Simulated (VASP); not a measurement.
# Tl3Cu (Pm-3m) in VASP: reference runs

Aim: a first look at Tl3Cu with PBE, on the cell as given and on a disturbed one.

All numbers are computed with VASP 6.6.1; they aren't measurements. Logs are shortened: lines on timing, memory, paths and dates and some standing lists are left out, and cuts for length are marked.

### 1 The structure

It takes space group Pm-3m (No. 221, cubic). The conventional cell has a = 4.717 Å, b = 4.717 Å, c = 4.717 Å, α = 90.00°, β = 90.00°, γ = 90.00°. Tl (site symmetry 4/mmm) has 8 Tl at 3.34 Å and 4 Cu at 3.34 Å as nearest neighbours. Cu (site symmetry m-3m) has 12 Tl at 3.34 Å as nearest neighbours.

The cell comes from a database or a generator and needn't be the stable form of this composition.

### 2 Single point, PBE

File INCAR:

```
SYSTEM = Tl3Cu
PREC = Accurate ; ENCUT = 520
EDIFF = 1E-7 ; ISMEAR = -1
SIGMA = 0.05 ; LREAL = .FALSE.
LASPH = .TRUE. ; NELM = 60
ALGO = Normal ; ISIF = 2
LWAVE = .FALSE. ; LCHARG = .TRUE.
GGA = PE ; LELF = .TRUE.
LVHAR = .TRUE. ; NBANDS = 33
```

File KPOINTS:

```
regular mesh
0
G
  6 6 6
  0 0 0
```

File POSCAR:

```
Tl3Cu
1.0
    4.7169980000      0.0000000000      0.0000000000
    0.0000000000      4.7169980000      0.0000000000
    0.0000000000      0.0000000000      4.7169980000
Tl Cu
3 1
Direct
    0.5000000000      0.5000000000      0.0000000000
    0.5000000000      0.0000000000      0.5000000000
    0.0000000000      0.5000000000      0.5000000000
    0.0000000000      0.0000000000      0.0000000000
```

Potentials or basis: VASP PAW PBE potentials, release 64 (Tl_d, Cu).

Launch:

```
cat potpaw_PBE.64/Tl_d/POTCAR potpaw_PBE.64/Cu/POTCAR > POTCAR
mpirun -np 1 vasp_std > vasp.out
```

OUTCAR:

```text
SYSTEM = Tl3Cu
   PREC = Accurate
   ENCUT = 520
   EDIFF = 1E-7
   ISMEAR = -1
   LREAL = .FALSE.
   LASPH = .TRUE.
   NELM = 60
   ISIF = 2
   GGA = PE

 ion  position               nearest neighbor table
   1  0.500  0.500  0.000-   2 3.34   3 3.34   4 3.34   2 3.34   3 3.34   2 3.34   4 3.34   2 3.34
                             3 3.34   4 3.34   3 3.34   4 3.34
   2  0.500  0.000  0.500-   1 3.34   3 3.34   4 3.34   1 3.34   4 3.34   1 3.34   3 3.34   1 3.34
                             3 3.34   4 3.34   4 3.34   3 3.34
   3  0.000  0.500  0.500-   1 3.34   2 3.34   4 3.34   1 3.34   4 3.34   2 3.34   4 3.34   4 3.34
                             1 3.34   2 3.34   1 3.34   2 3.34
   4  0.000  0.000  0.000-   1 3.34   2 3.34   3 3.34   2 3.34   3 3.34   1 3.34   3 3.34   3 3.34
                             1 3.34   2 3.34   2 3.34   1 3.34

  LATTYP: Found a simple cubic cell.
 ALAT       =     4.7169980000

  Lattice vectors:

 A1 = (   4.7169980000,   0.0000000000,   0.0000000000)
 A2 = (   0.0000000000,   4.7169980000,   0.0000000000)
 A3 = (   0.0000000000,   0.0000000000,   4.7169980000)

Analysis of symmetry for initial positions (statically):
=====================================================================
 Subroutine PRICEL returns:
 Original cell was already a primitive cell.

 Routine SETGRP: Setting up the symmetry group for a
 simple cubic supercell.

 Subroutine GETGRP returns: Found 48 space group operations
 (whereof 48 operations were pure point group operations)
 out of a pool of 48 trial point group operations.

The static configuration has the point symmetry O_h .

Analysis of symmetry for dynamics (positions and initial velocities):
=====================================================================
 Subroutine PRICEL returns:
 Original cell was already a primitive cell.

 Routine SETGRP: Setting up the symmetry group for a
 simple cubic supercell.

 Subroutine GETGRP returns: Found 48 space group operations
 (whereof 48 operations were pure point group operations)
 out of a pool of 48 trial point group operations.

The dynamic configuration has the point symmetry O_h .

 Subroutine INISYM returns: Found 48 space group operations
 (whereof 48 operations are pure point group operations),
 and found     1 'primitive' translations

[... 91 lines left out ...]
   ENCUT  =  520.0 eV  38.22 Ry    6.18 a.u.   8.77  8.77  8.77*2*pi/ulx,y,z
   NELM   =     60;   NELMIN=  2; NELMDL= -5     # of ELM steps
   EDIFF  = 0.1E-06   stopping-criterion for ELM
   LREAL  =      F    real-space projection
   EDIFFG = 0.1E-05   stopping-criterion for IOM
   NSW    =      0    number of steps for IOM
   IBRION =     -1    ionic relax: 0-MD 1-quasi-New 2-CG
   NFREE  =      0    steps in history (QN), initial steepest desc. (CG)
   ISIF   =      2    stress and relaxation
   ISYM   =      2    0-nonsym 1-usesym 2-fastsym
   POTIM  = 0.5000    time-step for ionic-motion
   TEBEG  =    0.0;   TEEND  =   0.0 temperature during run
   PSTRESS=    0.0 pullay stress
   NELECT =      50.0000    total number of electrons
   NUPDOWN=      -1.0000    fix difference up-down
   EMIN   =  10.00;   EMAX   =-10.00  energy-range for DOS
   EFERMI =   0.00;   METHOD = LEGACY
   ISMEAR =    -1;   SIGMA  =   0.05  broadening in eV -4-tet -1-fermi 0-gaus
   EFERMI_NEDOS =   21; number of points for ismear=-14 and -15
   IALGO  =     38    algorithm
   IMIX   =      4    mixing-type and parameters
     AMIX     =   0.40;   BMIX     =  1.00
     AMIX_MAG =   1.60;   BMIX_MAG =  1.00
  volume/ion in A,a.u.               =      26.24       177.07
  Fermi-wavevector in a.u.,A,eV,Ry     =   1.278593  2.416191 22.242821  1.634801
  Thomas-Fermi vector in A             =   2.411127
   LORBIT       =      0    0 simple, 1 ext, 2 COOP (PROOUT), +10 PAW based schemes
   GGA     = PE    functional components
   LHFCALC =     F    Hartree Fock is set to
   AEXX    =    0.0000 exact exchange contribution
   IVDW    =     0    specifies the selected vdW correction
   LEPSILON=     F    determine dielectric tensor
   LRPA    =     F    only Hartree local field effects (RPA)
 non-spin polarized calculation
  energy-cutoff  :      520.00
  volume of cell :      104.95
 maximum number of plane-waves:      2872
 NGX is ok and might be reduce to    36
   NGX = 17   NGY = 17   NGZ = 17

 number of electron      50.0000017 magnetization

 Free energy of the ion-electron system (eV)
  ---------------------------------------------------
  ext. energy  EPLUGINS =         0.00000000
  ---------------------------------------------------
  free energy    TOTEN  =        -9.27782148 eV

  energy without entropy =       -9.26136115  energy(sigma->0) =       -9.26959132

 E-fermi :   6.0413     XC(G=0): -10.1778

 val. band max:        6.0033230499   @ k =   0.5000   0.3333   0.1667
 cond. band min:       6.1382696273   @ k =   0.3333   0.1667   0.0000
 fundamental gap:      0.1349465774
 Fermi energy:         6.0413159161

 k-point     1 :       0.0000    0.0000    0.0000
  band No.  band energies     occupation
      1      -6.0266      2.00000
      2      -5.9638      2.00000
      3      -5.9638      2.00000
      4      -5.9638      2.00000
      5      -5.6937      2.00000
      6      -5.6937      2.00000
[... 709 lines left out ...]
     32      15.5163      0.00000
     33      15.5163      0.00000

------------------------ aborting loop because EDIFF is reached ----------------------------------------

  FORCE on cell =-STRESS in cart. coord.  units (eV):
  Direction    XX          YY          ZZ          XY          YZ          ZX
  --------------------------------------------------------------------------------------
  -------------------------------------------------------------------------------------
  Total        0.0058403      0.0058403      0.0058403      0.0000000      0.0000000     -0.0000000
  in kB        0.0891555      0.0891555      0.0891555      0.0000000      0.0000000     -0.0000000
  external PRESSURE =       0.0891555 kB  Pullay stress =       0.0000000 kB

 VOLUME and BASIS-vectors are now :
 -----------------------------------------------------------------------------
  energy-cutoff  :      520.00
  volume of cell :      104.95
      direct lattice vectors                 reciprocal lattice vectors
     4.716998000  0.000000000  0.000000000     0.211999242  0.000000000  0.000000000
     0.000000000  4.716998000  0.000000000     0.000000000  0.211999242  0.000000000
     0.000000000  0.000000000  4.716998000     0.000000000  0.000000000  0.211999242

 POSITION                                       TOTAL-FORCE (eV/Angst)
 -----------------------------------------------------------------------------------
      2.35850      2.35850      0.00000         0.000000      0.000000      0.000000
      2.35850      0.00000      2.35850         0.000000      0.000000      0.000000
      0.00000      2.35850      2.35850         0.000000      0.000000      0.000000
      0.00000      0.00000      0.00000         0.000000      0.000000      0.000000
 -----------------------------------------------------------------------------------
    total drift:                                0.000000      0.000000      0.000000

  FREE ENERGIE OF THE ION-ELECTRON SYSTEM (eV)
  ---------------------------------------------------
  free  energy   TOTEN  =        -9.2778214799 eV

  energy  without entropy=       -9.2613611544  energy(sigma->0) =       -9.26959132
```

OSZICAR:

```text
N       E                     dE             d eps       ncg     rms          rms(c)
DAV:   1     0.380103075821E+03    0.38010E+03   -0.24528E+04  1320   0.164E+03
DAV:   2     0.976205145375E+01   -0.37034E+03   -0.35132E+03  1338   0.375E+02
DAV:   3    -0.937913020270E+01   -0.19141E+02   -0.18284E+02  1554   0.916E+01
DAV:   4    -0.977957777641E+01   -0.40045E+00   -0.39868E+00  1488   0.122E+01
DAV:   5    -0.979397173360E+01   -0.14394E-01   -0.14393E-01  1835   0.256E+00    0.795E+00
DAV:   6    -0.103116538225E+02   -0.51768E+00   -0.11135E+01  1688   0.447E+01    0.647E+00
DAV:   7    -0.929919525810E+01    0.10125E+01   -0.30868E+00  1770   0.255E+01    0.251E+00
DAV:   8    -0.939001037195E+01   -0.90815E-01   -0.10272E+00  1832   0.123E+01    0.288E+00
DAV:   9    -0.927790904471E+01    0.11210E+00   -0.47975E-01  1778   0.941E+00    0.381E-01
DAV:  10    -0.927782136431E+01    0.87680E-04   -0.20745E-02  1698   0.135E+00    0.585E-02
DAV:  11    -0.927785561620E+01   -0.34252E-04   -0.48144E-04  1691   0.221E-01    0.497E-02
DAV:  12    -0.927782260672E+01    0.33009E-04   -0.15609E-04  1881   0.181E-01    0.120E-02
DAV:  13    -0.927782445034E+01   -0.18436E-05   -0.92129E-06  1420   0.123E-02    0.122E-02
DAV:  14    -0.927782193470E+01    0.25156E-05   -0.30370E-06  1249   0.232E-02    0.554E-03
DAV:  15    -0.927782143603E+01    0.49867E-06   -0.19457E-06  1334   0.168E-02    0.398E-04
DAV:  16    -0.927782147990E+01   -0.43873E-07   -0.89811E-08   899   0.209E-03
   1 F= -.92778215E+01 E0= -.92695913E+01  d E =-.164603E-01
```

It took 1.7 min on 1 thread of AMD EPYC 7R43 (Zen 3), shared host; peak memory 0.19 GiB.

What came out:

```yaml
Free_energy: -9.2778 eV
Pressure: 0.0 GPa
Band_gap_on_the_k_mesh: none (metal or under the smearing width)
```

### 3 Single point, PBE (atoms moved at random, drawn with an rms of 0.05 Å)

File INCAR:

```
PREC = Accurate ; ENCUT = 520
EDIFF = 1E-7 ; ISMEAR = -1
SIGMA = 0.05 ; LREAL = False
LASPH = True ; NELM = 100
ALGO = Normal ; ISIF = 2
LWAVE = False ; LCHARG = True
GGA = PE ; LELF = True
LVHAR = True ; NBANDS = 33
```

File KPOINTS:

```
regular mesh
0
Gamma
  6 6 6
```

File POSCAR:

```
Tl3Cu
1.0
    4.7169980000      0.0000000000      0.0000000000
    0.0000000000      4.7169980000      0.0000000000
    0.0000000000      0.0000000000      4.7169980000
Tl Cu
3 1
Direct
    0.4860400000      0.4943860000     -0.0010890000
    0.4862030000     -0.0018420000      0.4970310000
   -0.0049140000      0.4939400000      0.5097670000
   -0.0027730000      0.0028380000      0.0064700000
```

Potentials or basis: VASP PAW PBE potentials, release 64 (Tl_d, Cu).

Launch:

```
cat potpaw_PBE.64/Tl_d/POTCAR potpaw_PBE.64/Cu/POTCAR > POTCAR
mpirun -np 1 vasp_std > vasp.out
```

OUTCAR:

```text
PREC = Accurate
   ENCUT = 520
   EDIFF = 1E-7
   ISMEAR = -1
   LREAL = False
   LASPH = True
   NELM = 100
   ISIF = 2
   GGA = PE

 ion  position               nearest neighbor table
   1  0.486  0.494  0.999-   3 3.27   4 3.27   2 3.32   4 3.33   2 3.33   3 3.33   2 3.34   3 3.34
                             4 3.35   2 3.35   4 3.40   3 3.40
   2  0.486  0.998  0.497-   4 3.27   3 3.29   1 3.32   3 3.32   1 3.33   4 3.33   4 3.34   1 3.34
                             3 3.35   1 3.35   3 3.38   4 3.40
   3  0.995  0.494  0.510-   1 3.27   2 3.29   4 3.29   4 3.32   2 3.32   1 3.33   1 3.34   2 3.35
                             4 3.35   4 3.38   2 3.38   1 3.40
   4  0.997  0.003  0.006-   2 3.27   1 3.27   3 3.29   3 3.32   1 3.33   2 3.33   2 3.34   1 3.35
                             3 3.35   3 3.38   1 3.40   2 3.40

  LATTYP: Found a simple cubic cell.
 ALAT       =     4.7169980000

  Lattice vectors:

 A1 = (   4.7169980000,   0.0000000000,   0.0000000000)
 A2 = (   0.0000000000,   4.7169980000,   0.0000000000)
 A3 = (   0.0000000000,   0.0000000000,   4.7169980000)

Analysis of symmetry for initial positions (statically):
=====================================================================
 Subroutine PRICEL returns:
 Original cell was already a primitive cell.
[... 178 lines left out ...]
 fundamental gap:      0.1238023424
 Fermi energy:         6.0416403493

 k-point     1 :       0.0000    0.0000    0.0000
  band No.  band energies     occupation
      1      -6.0291      2.00000
      2      -5.9676      2.00000
      3      -5.9667      2.00000
      4      -5.9642      2.00000
      5      -5.6966      2.00000
      6      -5.6945      2.00000
[... 853 lines left out ...]
     32      11.2733      0.00000
     33      11.9525      0.00000

 [... further k-points ...]

------------------------ aborting loop because EDIFF is reached ----------------------------------------

  FORCE on cell =-STRESS in cart. coord.  units (eV):
  Direction    XX          YY          ZZ          XY          YZ          ZX
  --------------------------------------------------------------------------------------
  -------------------------------------------------------------------------------------
  Total        0.0365839      0.0230003      0.0306290     -0.0046265     -0.0015096      0.0204734
  in kB        0.5584741      0.3511129      0.4675700     -0.0706263     -0.0230446      0.3125378
  external PRESSURE =       0.4590523 kB  Pullay stress =       0.0000000 kB

 VOLUME and BASIS-vectors are now :
 -----------------------------------------------------------------------------
  energy-cutoff  :      520.00
  volume of cell :      104.95
      direct lattice vectors                 reciprocal lattice vectors
     4.716998000  0.000000000  0.000000000     0.211999242  0.000000000  0.000000000
     0.000000000  4.716998000  0.000000000     0.000000000  0.211999242  0.000000000
     0.000000000  0.000000000  4.716998000     0.000000000  0.000000000  0.211999242

 POSITION                                       TOTAL-FORCE (eV/Angst)
 -----------------------------------------------------------------------------------
      2.29265      2.33202      4.71186         0.080632      0.034591      0.076680
      2.29342      4.70831      2.34449         0.079186     -0.074655     -0.012165
      4.69382      2.32991      2.40457        -0.162980      0.036749     -0.069259
      4.70392      0.01339      0.03052         0.003163      0.003314      0.004744
 -----------------------------------------------------------------------------------
    total drift:                                0.000889     -0.000860     -0.000176

  FREE ENERGIE OF THE ION-ELECTRON SYSTEM (eV)
  ---------------------------------------------------
  free  energy   TOTEN  =        -9.2721656420 eV

  energy  without entropy=       -9.2555544456  energy(sigma->0) =       -9.26386004
```

stdout:

```text
POSCAR found type information on POSCAR TlCu
 POSCAR found :  2 types and       4 ions
 scaLAPACK will be used
 LDA part: xc-table for (Slater+PW92), standard interpolation
 POSCAR, INCAR and KPOINTS ok, starting setup
 FFT: planning ... GRIDC
 FFT: planning ... GRID_SOFT
 FFT: planning ... GRID
 WAVECAR not read
 entering main loop
```

Run time: 7.9 min. Hardware: 1 thread of AMD EPYC 7R43 (Zen 3), shared host; peak memory 0.4 GiB.

Results:

- Free energy: -9.2722 eV
- Pressure: 0.0 GPa
- Largest force: 0.181 eV/Å
- Band gap on the k mesh: none (metal or under the smearing width)

Forces on the atoms (eV/Å):
```
Tl   0.081  0.035  0.077
Tl   0.079 -0.075 -0.012
Tl  -0.163  0.037 -0.069
Cu   0.003  0.003  0.005
```

Levels at points of the mesh, in eV from the Fermi level:
| k point | band 22 | band 23 | band 24 | band 25 | band 26 | band 27 | band 28 | band 29 |
| --- | --- | --- | --- | --- | --- | --- | --- | --- |
| (0.00, 0.00, 0.00) | -1.77 | -1.77 | -1.38 | -1.37 | -1.36 | 0.56 | 4.76 | 4.77 |
| (0.50, 0.00, 0.00) | -2.08 | -2.07 | -0.17 | 0.70 | 0.71 | 1.54 | 1.56 | 2.78 |
| (0.00, 0.50, 0.00) | -2.08 | -2.07 | -0.17 | 0.72 | 0.72 | 1.54 | 1.55 | 2.77 |
| (0.00, 0.00, 0.50) | -2.08 | -2.07 | -0.17 | 0.72 | 0.72 | 1.54 | 1.54 | 2.77 |
| (0.50, 0.50, 0.00) | -2.07 | -1.97 | -1.93 | 1.32 | 2.25 | 2.25 | 2.71 | 3.03 |
| (0.00, 0.50, 0.50) | -2.07 | -1.97 | -1.93 | 1.31 | 2.24 | 2.24 | 2.70 | 3.04 |
| (0.50, 0.00, 0.50) | -2.07 | -1.97 | -1.93 | 1.32 | 2.25 | 2.25 | 2.71 | 3.03 |
| (0.50, 0.50, 0.50) | -2.28 | -2.04 | -2.04 | -1.86 | -1.86 | -1.86 | -0.71 | 8.88 |

Spin-orbit coupling is left out, which matters for the levels of Tl.
